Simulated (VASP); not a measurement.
# ScGa3 (Pm-3m) in VASP: a series of runs, part 2 of 2

VASP 6.6.1.

**5. Single point, r2SCAN**

This run uses another cell than the first one, of 17.31 Å³/atom.

Contents of POSCAR:

```
ScGa3
1.0
    4.1063813000      0.0000000000      0.0000000000
    0.0000000000      4.1063813000      0.0000000000
    0.0000000000      0.0000000000      4.1063813000
Sc Ga
1 3
Direct
    0.0000000000      0.0000000000      0.0000000000
    0.0000000000      0.5000000000      0.5000000000
    0.5000000000      0.0000000000      0.5000000000
    0.5000000000      0.5000000000      0.0000000000
```

Contents of INCAR.step1:

```
ALGO = Normal
EDIFF = 1E-4
ENCUT = 520
GGA = PE
ISMEAR = -1
LASPH = T
LCHARG = F
LREAL = F
LWAVE = T
NBANDS = 33
NELM = 80
PREC = Accurate
SIGMA = 0.1
```

Contents of INCAR.step2:

```
ALGO = Normal
EDIFF = 1E-6
ENCUT = 520
ISIF = 2
ISMEAR = -1
ISTART = 1
LASPH = T
LCHARG = F
LMIXTAU = T
LREAL = F
LWAVE = F
METAGGA = R2SCAN
NBANDS = 33
NELM = 80
PREC = Accurate
SIGMA = 0.1
```

Contents of KPOINTS:

```
k-points
0
Gamma
  8 8 8
```

Potentials or basis: VASP PAW PBE potentials, release 64 (Sc_sv, Ga_d).

Launch:

```sh
$ cat potpaw_PBE.64/Sc_sv/POTCAR potpaw_PBE.64/Ga_d/POTCAR > POTCAR
$ cp INCAR.step1 INCAR
$ mpirun -np 1 vasp_std > vasp.out
$ cp INCAR.step2 INCAR
$ mpirun -np 1 vasp_std > vasp.out
```

OUTCAR:

```text
EDIFF = 1E-6
   ENCUT = 520
   ISIF = 2
   ISMEAR = -1
   ISTART = 1
   LASPH = T
   LREAL = F
   METAGGA = R2SCAN
   NELM = 80
   PREC = Accurate

 ion  position               nearest neighbor table
   1  0.000  0.000  0.000-   2 2.90   3 2.90   4 2.90   2 2.90   3 2.90   2 2.90   4 2.90   2 2.90
                             3 2.90   4 2.90   3 2.90   4 2.90
   2  0.000  0.500  0.500-   1 2.90   3 2.90   4 2.90   1 2.90   4 2.90   1 2.90   3 2.90   1 2.90
                             3 2.90   4 2.90   4 2.90   3 2.90
   3  0.500  0.000  0.500-   1 2.90   2 2.90   4 2.90   1 2.90   4 2.90   2 2.90   4 2.90   4 2.90
                             1 2.90   2 2.90   1 2.90   2 2.90
   4  0.500  0.500  0.000-   1 2.90   2 2.90   3 2.90   2 2.90   3 2.90   1 2.90   3 2.90   3 2.90
                             1 2.90   2 2.90   2 2.90   1 2.90

  LATTYP: Found a simple cubic cell.
 ALAT       =     4.1063813000

  Lattice vectors:

 A1 = (   4.1063813000,   0.0000000000,   0.0000000000)
 A2 = (   0.0000000000,   4.1063813000,   0.0000000000)
 A3 = (   0.0000000000,   0.0000000000,   4.1063813000)

Analysis of symmetry for initial positions (statically):
=====================================================================
 Subroutine PRICEL returns:
 Original cell was already a primitive cell.

 Routine SETGRP: Setting up the symmetry group for a
 simple cubic supercell.

 Subroutine GETGRP returns: Found 48 space group operations
 (whereof 48 operations were pure point group operations)
 out of a pool of 48 trial point group operations.

The static configuration has the point symmetry O_h .

Analysis of symmetry for dynamics (positions and initial velocities):
=====================================================================
 Subroutine PRICEL returns:
 Original cell was already a primitive cell.

 Routine SETGRP: Setting up the symmetry group for a
 simple cubic supercell.

 Subroutine GETGRP returns: Found 48 space group operations
[... 125 lines left out ...]
   IMIX   =      4    mixing-type and parameters
     AMIX     =   0.40;   BMIX     =  1.00
     AMIX_MAG =   1.60;   BMIX_MAG =  1.00
  volume/ion in A,a.u.               =      17.31       116.82
  Fermi-wavevector in a.u.,A,eV,Ry     =   1.468720  2.775478 29.349634  2.157137
  Thomas-Fermi vector in A             =   2.584183
   LORBIT       =      0    0 simple, 1 ext, 2 COOP (PROOUT), +10 PAW based schemes
   METAGGA = R2SCAN    functional components
   LHFCALC =     F    Hartree Fock is set to
   AEXX    =    0.0000 exact exchange contribution
   IVDW    =     0    specifies the selected vdW correction
   LEPSILON=     F    determine dielectric tensor
   LRPA    =     F    only Hartree local field effects (RPA)
 non-spin polarized calculation
  energy-cutoff  :      520.00
  volume of cell :       69.24
 maximum number of plane-waves:      1888
 NGX is ok and might be reduce to    32
   NGX = 15   NGY = 15   NGZ = 15

 number of electron      50.0000003 magnetization

 Free energy of the ion-electron system (eV)
  ---------------------------------------------------
  ext. energy  EPLUGINS =         0.00000000
  ---------------------------------------------------
  free energy    TOTEN  =       -47.79006947 eV

  energy without entropy =      -47.74507776  energy(sigma->0) =      -47.76757361

 E-fermi :   6.3725     XC(G=0): -12.5669

 val. band max:        6.3545531465   @ k =   0.5000   0.1250   0.0000
 cond. band min:       6.4276911111   @ k =   0.5000   0.2500   0.0000
 fundamental gap:      0.0731379645
 Fermi energy:         6.3724634255

 k-point     1 :       0.0000    0.0000    0.0000
  band No.  band energies     occupation
      1     -45.1969      2.00000
      2     -22.9026      2.00000
      3     -22.9026      2.00000
      4     -22.9026      2.00000
      5      -9.3358      2.00000
      6      -9.3225      2.00000
[... 853 lines left out ...]
     32      11.6605      0.00000
     33      12.1286      0.00000

 [... further k-points ...]

------------------------ aborting loop because EDIFF is reached ----------------------------------------

  FORCE on cell =-STRESS in cart. coord.  units (eV):
  Direction    XX          YY          ZZ          XY          YZ          ZX
  --------------------------------------------------------------------------------------
  -------------------------------------------------------------------------------------
  Total       -0.5861818     -0.5861818     -0.5861818      0.0000000      0.0000000     -0.0000000
  in kB      -13.5632908    -13.5632908    -13.5632908      0.0000000      0.0000000     -0.0000000
  external PRESSURE =     -13.5632908 kB  Pullay stress =       0.0000000 kB

 VOLUME and BASIS-vectors are now :
 -----------------------------------------------------------------------------
  energy-cutoff  :      520.00
  volume of cell :       69.24
      direct lattice vectors                 reciprocal lattice vectors
     4.106381300  0.000000000  0.000000000     0.243523416  0.000000000  0.000000000
     0.000000000  4.106381300  0.000000000     0.000000000  0.243523416  0.000000000
     0.000000000  0.000000000  4.106381300     0.000000000  0.000000000  0.243523416

 POSITION                                       TOTAL-FORCE (eV/Angst)
 -----------------------------------------------------------------------------------
      0.00000      0.00000      0.00000         0.000000      0.000000      0.000000
      0.00000      2.05319      2.05319         0.000000      0.000000      0.000000
      2.05319      0.00000      2.05319         0.000000      0.000000      0.000000
      2.05319      2.05319      0.00000         0.000000      0.000000      0.000000
 -----------------------------------------------------------------------------------
    total drift:                                0.000000     -0.000000     -0.000000

  FREE ENERGIE OF THE ION-ELECTRON SYSTEM (eV)
  ---------------------------------------------------
  free  energy   TOTEN  =       -47.7900694685 eV

  energy  without entropy=      -47.7450777554  energy(sigma->0) =      -47.76757361
```

OSZICAR.step1:

```text
N       E                     dE             d eps       ncg     rms          rms(c)
DAV:   1     0.423153992779E+03    0.42315E+03   -0.23295E+04  2350   0.267E+03
DAV:   2     0.314848856429E+02   -0.39167E+03   -0.38211E+03  2318   0.603E+02
DAV:   3    -0.163823087548E+02   -0.47867E+02   -0.46924E+02  2675   0.175E+02
DAV:   4    -0.180137545131E+02   -0.16314E+01   -0.16114E+01  3048   0.355E+01
DAV:   5    -0.180534506144E+02   -0.39696E-01   -0.39682E-01  2988   0.582E+00    0.797E+00
DAV:   6    -0.170537374610E+02    0.99971E+00   -0.30782E+00  3025   0.139E+01    0.250E+00
DAV:   7    -0.169967872966E+02    0.56950E-01   -0.16013E-01  2931   0.370E+00    0.152E+00
DAV:   8    -0.169750599490E+02    0.21727E-01   -0.55464E-02  3057   0.185E+00    0.248E-01
DAV:   9    -0.169743767740E+02    0.68317E-03   -0.10374E-02  3137   0.112E+00    0.687E-02
DAV:  10    -0.169744391415E+02   -0.62368E-04   -0.15128E-03  3100   0.369E-01    0.835E-02
DAV:  11    -0.169743387225E+02    0.10042E-03   -0.79695E-04  2652   0.265E-01    0.219E-02
DAV:  12    -0.169743318929E+02    0.68296E-05   -0.85270E-05  1797   0.905E-02
   1 F= -.16974332E+02 E0= -.16949856E+02  d E =-.489526E-01
```

Run time: 82 s. Hardware: 1 thread of Intel Xeon 6975P-C (Granite Rapids), shared host; peak memory 0.22 GiB.

Results:

```
Free energy            : -47.7901 eV
Pressure               : -1.4 GPa
Band gap on the k mesh : zero (bands 25 and 26 overlap by 3.67 eV)
```

Caveat: the PAW data sets were made with another functional, which shifts forces and pressure a little.

**6. Summary**

| cell | gap on the mesh (eV) | pressure (GPa) |
| --- | --- | --- |
| a = 4.052 Å, 4 atoms | none | 1.8 |
| a = 4.079 Å, 4 atoms | none | 0.2 |
| a = 4.106 Å, 4 atoms | none | -1.4 |

Alike in all rows: task single point; level r2SCAN; potentials or basis VASP PAW PBE potentials, release 64 (Sc_sv, Ga_d); no spin polarisation; k mesh 8 × 8 × 8; cutoff (eV) 520; smearing fermi-dirac 0.1 eV.

Caveats: the PAW data sets were made with another functional, which shifts forces and pressure a little.

Absolute energies hang on the potentials; compare differences alone.

The gap in the log of VASP goes by the Fermi energy; the results here count the filled bands.